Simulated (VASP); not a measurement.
# Cr2GeC (P6_3/mmc) in VASP: single point with PBEsol

Aim: the single point of Cr2GeC with PBEsol.

All numbers are computed with VASP 6.6.1; they aren't measurements. Logs are shortened: lines on timing, memory, paths and dates and some standing lists are left out, and cuts for length are marked.

### 1 The cell of the first run

It takes space group P6_3/mmc (No. 194, hexagonal). The conventional cell has a = 2.899 Å, b = 2.899 Å, c = 11.908 Å, α = 90.00°, β = 90.00°, γ = 120.00°. Within 2.7 Å of Cr (site symmetry 3m) lie 3 C at 1.96 Å and 3 Ge at 2.58 Å and 3 Cr at 2.63 Å. Within 3.5 Å of Ge (site symmetry -6m2) lie 6 Cr at 2.58 Å and 6 Ge at 2.90 Å and 6 C at 3.42 Å. C (site symmetry -3m) has 6 Cr at 1.96 Å within 2.6 Å.

### 2 Single point, PBEsol, collinear spin, ferromagnetic start

File INCAR:

```
ALGO     = Normal         # electronic algorithm
EDIFF    = 1E-6           # SCF threshold, eV
ENCUT    = 520            # plane-wave cutoff, eV
GGA      = PS             # functional
ISIF     = 2              # what is computed and relaxed
ISMEAR   = 0              # smearing method
ISPIN    = 2              # spin polarisation
LASPH    = T              # aspherical terms in the spheres
LCHARG   = F              # write CHGCAR
LMAXMIX  = 4              # l up to which the mixer works
LORBIT   = 11             # projections on sites
LREAL    = F              # projectors in reciprocal space
LWAVE    = F              # write WAVECAR
MAGMOM   = 0.99 0.99 0.99 0.99 0 0 0 0 # initial moments
NBANDS   = 56             # bands
NELM     = 150            # most SCF steps
PREC     = Accurate       # precision mode
SIGMA    = 0.1            # smearing width, eV
```

File KPOINTS:

```
k-points
0
Gamma
  6 6 2
```

File POSCAR:

```
Cr2GeC
1.0
    2.8989428353      0.0000000000      0.0000000000
   -1.4494714176      2.5105581395      0.0000000000
    0.0000000000      0.0000000000     11.9075658831
Cr Ge C
4 2 2
Direct
    0.6666666667      0.3333333333      0.5851546259
    0.3333333333      0.6666666667      0.4148453741
    0.3333333333      0.6666666667      0.0851546259
    0.6666666667      0.3333333333      0.9148453741
    0.6666666667      0.3333333333      0.2500000000
    0.3333333333      0.6666666667      0.7500000000
    0.0000000000      0.0000000000      0.5000000000
    0.0000000000      0.0000000000      0.0000000000
```

Potentials or basis: VASP PAW PBE potentials, release 64 (Cr_pv, Ge_d, C).

Launch:

```
$ cat potpaw_PBE.64/Cr_pv/POTCAR potpaw_PBE.64/Ge_d/POTCAR potpaw_PBE.64/C/POTCAR > POTCAR
$ mpirun -np 1 vasp_std > vasp.out
```

OUTCAR:

```text
EDIFF = 1E-6
   ENCUT = 520
   GGA = PS
   ISIF = 2
   ISMEAR = 0
   ISPIN = 2
   LASPH = T
   LORBIT = 11
   LREAL = F
   NELM = 150
   PREC = Accurate

 ion  position               nearest neighbor table
   1  0.667  0.333  0.585-   7 1.96   7 1.96   7 1.96   6 2.58   6 2.58   6 2.58   2 2.63   2 2.63
                             2 2.63
   2  0.333  0.667  0.415-   7 1.96   7 1.96   7 1.96   5 2.58   5 2.58   5 2.58   1 2.63   1 2.63
                             1 2.63
   3  0.333  0.667  0.085-   8 1.96   8 1.96   8 1.96   5 2.58   5 2.58   5 2.58   4 2.63   4 2.63
                             4 2.63
   4  0.667  0.333  0.915-   8 1.96   8 1.96   8 1.96   6 2.58   6 2.58   6 2.58   3 2.63   3 2.63
                             3 2.63
   5  0.667  0.333  0.250-   2 2.58   3 2.58   2 2.58   3 2.58   2 2.58   3 2.58
   6  0.333  0.667  0.750-   1 2.58   4 2.58   1 2.58   4 2.58   1 2.58   4 2.58
   7  0.000  0.000  0.500-   1 1.96   2 1.96   2 1.96   1 1.96   1 1.96   2 1.96
   8  0.000  0.000  0.000-   3 1.96   4 1.96   3 1.96   4 1.96   4 1.96   3 1.96

  LATTYP: Found a hexagonal cell.
 ALAT       =     2.8989428353
 C/A-ratio  =     4.1075545672

  Lattice vectors:

 A1 = (   2.8989428353,   0.0000000000,   0.0000000000)
 A2 = (  -1.4494714176,   2.5105581395,   0.0000000000)
 A3 = (   0.0000000000,   0.0000000000,  11.9075658831)

Analysis of symmetry for initial positions (statically):
=====================================================================
 Subroutine PRICEL returns:
 Original cell was already a primitive cell.

 Routine SETGRP: Setting up the symmetry group for a
 hexagonal supercell.

 Subroutine GETGRP returns: Found 24 space group operations
 (whereof 12 operations were pure point group operations)
 out of a pool of 24 trial point group operations.

The static configuration has the point symmetry D_3d.
 The point group associated with its full space group is D_6h.

Analysis of symmetry for dynamics (positions and initial velocities):
=====================================================================
 Subroutine PRICEL returns:
 Original cell was already a primitive cell.

 Routine SETGRP: Setting up the symmetry group for a
 hexagonal supercell.

 Subroutine GETGRP returns: Found 24 space group operations
 (whereof 12 operations were pure point group operations)
 out of a pool of 24 trial point group operations.

The dynamic configuration has the point symmetry D_3d.
 The point group associated with its full space group is D_6h.

Analysis of structural, dynamic, and magnetic symmetry:
=====================================================================
 Subroutine PRICEL returns:
 Original cell was already a primitive cell.

 Routine SETGRP: Setting up the symmetry group for a
 hexagonal supercell.

 Subroutine GETGRP returns: Found 24 space group operations
 (whereof 12 operations were pure point group operations)
 out of a pool of 24 trial point group operations.

The overall configuration has the point symmetry D_3d.
 The point group associated with its full space group is D_6h.

 Subroutine INISYM returns: Found 24 space group operations
 (whereof 12 operations are pure point group operations),
 and found     1 'primitive' translations

----------------------------------------------------------------------------------------

                                     Primitive cell

  volume of cell :      86.6628

  direct lattice vectors                    reciprocal lattice vectors
     2.898942835  0.000000000  0.000000000     0.344953335  0.199158901  0.000000000
    -1.449471418  2.510558140  0.000000000     0.000000000  0.398317802  0.000000000
     0.000000000  0.000000000 11.907565883     0.000000000  0.000000000  0.083980220

  length of vectors
     2.898942835  2.898942835 11.907565883     0.398317802  0.398317802  0.083980220

  position of ions in fractional coordinates (direct lattice)
     0.666666667  0.333333333  0.585154626
     0.333333333  0.666666667  0.414845374
     0.333333333  0.666666667  0.085154626
     0.666666667  0.333333333  0.914845374
     0.666666667  0.333333333  0.250000000
[... 61 lines left out ...]
   dimension x,y,z NGXF=    48 NGYF=   48 NGZF=  180
   ions per type =               4   2   2
   NGX,Y,Z   is equivalent  to a cutoff of  13.76, 13.76, 12.57 a.u.
   NGXF,Y,Z  is equivalent  to a cutoff of  27.53, 27.53, 25.13 a.u.
 SYSTEM =  unknown system
   PREC   = accura    normal or accurate (medium, high low for compatibility)
   ISTART =      0    job   : 0-new  1-cont  2-samecut
   ICHARG =      2    charge: 1-file 2-atom 10-const
   ISPIN  =      2    spin polarized calculation?
   LNONCOLLINEAR =      F non collinear calculations
   LSORBIT =      F    spin-orbit coupling
   LASPH  =      T    aspherical Exc in radial PAW
   ENCUT  =  520.0 eV  38.22 Ry    6.18 a.u.   5.39  5.39 22.14*2*pi/ulx,y,z
   NELM   =    150;   NELMIN=  2; NELMDL= -5     # of ELM steps
   EDIFF  = 0.1E-05   stopping-criterion for ELM
   LREAL  =      F    real-space projection
   EDIFFG = 0.1E-04   stopping-criterion for IOM
   NSW    =      0    number of steps for IOM
   IBRION =     -1    ionic relax: 0-MD 1-quasi-New 2-CG
   NFREE  =      0    steps in history (QN), initial steepest desc. (CG)
   ISIF   =      2    stress and relaxation
   ISYM   =      2    0-nonsym 1-usesym 2-fastsym
   POTIM  = 0.5000    time-step for ionic-motion
   TEBEG  =    0.0;   TEEND  =   0.0 temperature during run
   PSTRESS=    0.0 pullay stress
   NELECT =      84.0000    total number of electrons
   NUPDOWN=      -1.0000    fix difference up-down
   EMIN   =  10.00;   EMAX   =-10.00  energy-range for DOS
   EFERMI =   0.00;   METHOD = LEGACY
   ISMEAR =     0;   SIGMA  =   0.10  broadening in eV -4-tet -1-fermi 0-gaus
   EFERMI_NEDOS =   21; number of points for ismear=-14 and -15
   IALGO  =     38    algorithm
   IMIX   =      4    mixing-type and parameters
     AMIX     =   0.40;   BMIX     =  1.00
     AMIX_MAG =   1.60;   BMIX_MAG =  1.00
  volume/ion in A,a.u.               =      10.83        73.10
  Fermi-wavevector in a.u.,A,eV,Ry     =   1.620156  3.061652 35.714026  2.624907
  Thomas-Fermi vector in A             =   2.714141
   LORBIT       =     11    0 simple, 1 ext, 2 COOP (PROOUT), +10 PAW based schemes
   GGA     = PS    functional components
   LHFCALC =     F    Hartree Fock is set to
   AEXX    =    0.0000 exact exchange contribution
   IVDW    =     0    specifies the selected vdW correction
   LEPSILON=     F    determine dielectric tensor
   LRPA    =     F    only Hartree local field effects (RPA)
 spin polarized calculation
 Gauss-broadening in eV      SIGMA  =   0.10
  energy-cutoff  :      520.00
  volume of cell :       86.66
 maximum number of plane-waves:      2385
 NGX is ok and might be reduce to    24
   NGX = 11   NGY = 11   NGZ = 45

 number of electron      84.0000013 magnetization       0.0087808

 number of electron      84.0000013 magnetization      -0.0006484

 Free energy of the ion-electron system (eV)
  ---------------------------------------------------
  ext. energy  EPLUGINS =         0.00000000
  ---------------------------------------------------
  free energy    TOTEN  =       -71.46491723 eV

  energy without entropy =      -71.44125233  energy(sigma->0) =      -71.45308478

 E-fermi :  10.4421     XC(G=0): -13.3960

 val. band max:       10.4131810838   @ k =   0.5000   0.0000   0.5000
 cond. band min:      10.4588172477   @ k =   0.1667   0.1667   0.0000
 fundamental gap:      0.0456361639
 Fermi energy:        10.4420831890

 spin component 1

 k-point     1 :       0.0000    0.0000    0.0000
  band No.  band energies     occupation
      1     -32.9260      1.00000
      2     -32.9219      1.00000
      3     -32.6943      1.00000
      4     -32.6943      1.00000
      5     -32.6942      1.00000
      6     -32.6942      1.00000
[... 787 lines left out ...]
     53      13.3962      0.00000
     54      13.3962      0.00000
 Fermi energy:        10.4420831890

 spin component 2

 k-point     1 :       0.0000    0.0000    0.0000
  band No.  band energies     occupation
      1     -32.9262      1.00000
      2     -32.9221      1.00000
      3     -32.6944      1.00000
      4     -32.6944      1.00000
      5     -32.6943      1.00000
      6     -32.6943      1.00000
[... 787 lines left out ...]
     53      13.3961      0.00000
     54      13.3961      0.00000
 [bands above 54 left out]

------------------------ aborting loop because EDIFF is reached ----------------------------------------

  FORCE on cell =-STRESS in cart. coord.  units (eV):
  Direction    XX          YY          ZZ          XY          YZ          ZX
  --------------------------------------------------------------------------------------
  -------------------------------------------------------------------------------------
  Total        0.0599635      0.0599635      0.0647797      0.0000000     -0.0000000      0.0000000
  in kB        1.1085741      1.1085741      1.1976129      0.0000000     -0.0000000      0.0000000
  external PRESSURE =       1.1382537 kB  Pullay stress =       0.0000000 kB

 VOLUME and BASIS-vectors are now :
 -----------------------------------------------------------------------------
  energy-cutoff  :      520.00
  volume of cell :       86.66
      direct lattice vectors                 reciprocal lattice vectors
     2.898942835  0.000000000  0.000000000     0.344953335  0.199158901  0.000000000
    -1.449471418  2.510558140  0.000000000     0.000000000  0.398317802  0.000000000
     0.000000000  0.000000000 11.907565883     0.000000000  0.000000000  0.083980220

 POSITION                                       TOTAL-FORCE (eV/Angst)
 -----------------------------------------------------------------------------------
      1.44947      0.83685      6.96777        -0.000000     -0.000000      0.015658
     -0.00000      1.67371      4.93980         0.000000      0.000000     -0.015658
     -0.00000      1.67371      1.01398        -0.000000      0.000000      0.015658
      1.44947      0.83685     10.89358        -0.000000      0.000000     -0.015658
      1.44947      0.83685      2.97689        -0.000000      0.000000      0.000000
     -0.00000      1.67371      8.93067         0.000000      0.000000     -0.000000
      0.00000      0.00000      5.95378        -0.000000      0.000000      0.000000
      0.00000      0.00000      0.00000        -0.000000      0.000000      0.000000
 -----------------------------------------------------------------------------------
    total drift:                               -0.000000      0.000000     -0.000000

  FREE ENERGIE OF THE ION-ELECTRON SYSTEM (eV)
  ---------------------------------------------------
  free  energy   TOTEN  =       -71.4649172322 eV

  energy  without entropy=      -71.4412523300  energy(sigma->0) =      -71.45308478

 total charge

# of ion       s       p       d       tot
------------------------------------------
    1        0.332   6.417   4.435  11.184
    2        0.332   6.417   4.435  11.184
    3        0.332   6.417   4.435  11.184
    4        0.332   6.417   4.435  11.184
    5        1.153   1.228  10.073  12.454
    6        1.153   1.228  10.073  12.454
    7        0.895   1.578   0.000   2.473
    8        0.895   1.578   0.000   2.473
--------------------------------------------------
tot          5.425  31.281  37.884  74.590

 magnetization (x)

# of ion       s       p       d       tot
------------------------------------------
    1       -0.000  -0.000  -0.000  -0.000
    2       -0.000  -0.000  -0.000  -0.000
    3       -0.000  -0.000  -0.000  -0.000
    4       -0.000  -0.000  -0.000  -0.000
    5        0.000   0.000   0.000   0.000
    6        0.000   0.000   0.000   0.000
    7       -0.000   0.000   0.000  -0.000
    8       -0.000   0.000   0.000  -0.000
--------------------------------------------------
tot         -0.000   0.000  -0.000  -0.000
```

Run time: 6.7 min. Hardware: 1 thread of AMD EPYC, shared host; peak memory 0.28 GiB.

What came out:

```
Free energy                                           : -71.4649 eV
Pressure                                              : 0.1 GPa
Largest force                                         : 0.016 eV/Å
Band gap on the k mesh                                : zero (filled and empty bands overlap)
Net moment                                            : 0.00 μB per cell
Valence electrons inside the program's atomic spheres : Cr 11.18; Ge 12.45; C 2.47
```

Forces in eV/Å, atoms in the order of the input:
```
Cr   0.000  0.000  0.016
Cr   0.000  0.000 -0.016
Cr   0.000  0.000  0.016
Cr   0.000  0.000 -0.016
Ge   0.000  0.000  0.000
Ge   0.000  0.000  0.000
C    0.000  0.000  0.000
C    0.000  0.000  0.000
```

Levels at points of the mesh, in eV from the Fermi level:
Spin up:
```csv
k point,band 38,band 39,band 40,band 41,band 42,band 43,band 44,band 45,band 46,band 47
"(0.00, 0.00, 0.00)",-1.34,-1.09,-0.90,-0.48,-0.48,-0.33,-0.33,0.55,0.55,0.62
"(0.50, 0.00, 0.00)",-2.90,-0.25,0.18,0.30,0.38,0.39,0.47,0.98,1.00,1.06
"(0.00, 0.00, 0.50)",-1.36,-0.99,-0.99,-0.41,-0.41,-0.41,-0.41,0.59,0.59,0.59
"(0.50, 0.00, 0.50)",-2.96,-0.03,-0.03,0.28,0.28,0.45,0.45,1.00,1.00,1.29
```
Spin down:
```tsv
k point	band 40	band 41	band 42	band 43	band 44	band 45
(0.00, 0.00, 0.00)	-0.90	-0.48	-0.48	-0.33	-0.33	0.55
(0.50, 0.00, 0.00)	0.18	0.30	0.38	0.39	0.47	0.98
(0.00, 0.00, 0.50)	-0.99	-0.41	-0.41	-0.41	-0.41	0.59
(0.50, 0.00, 0.50)	-0.03	0.28	0.28	0.45	0.45	1.00
```

Caveat: the k points lie up to 0.42 Å⁻¹ apart, too coarse for converged energies and pressures of a metal; the PAW data sets were made with another functional, which shifts forces and pressure a little.
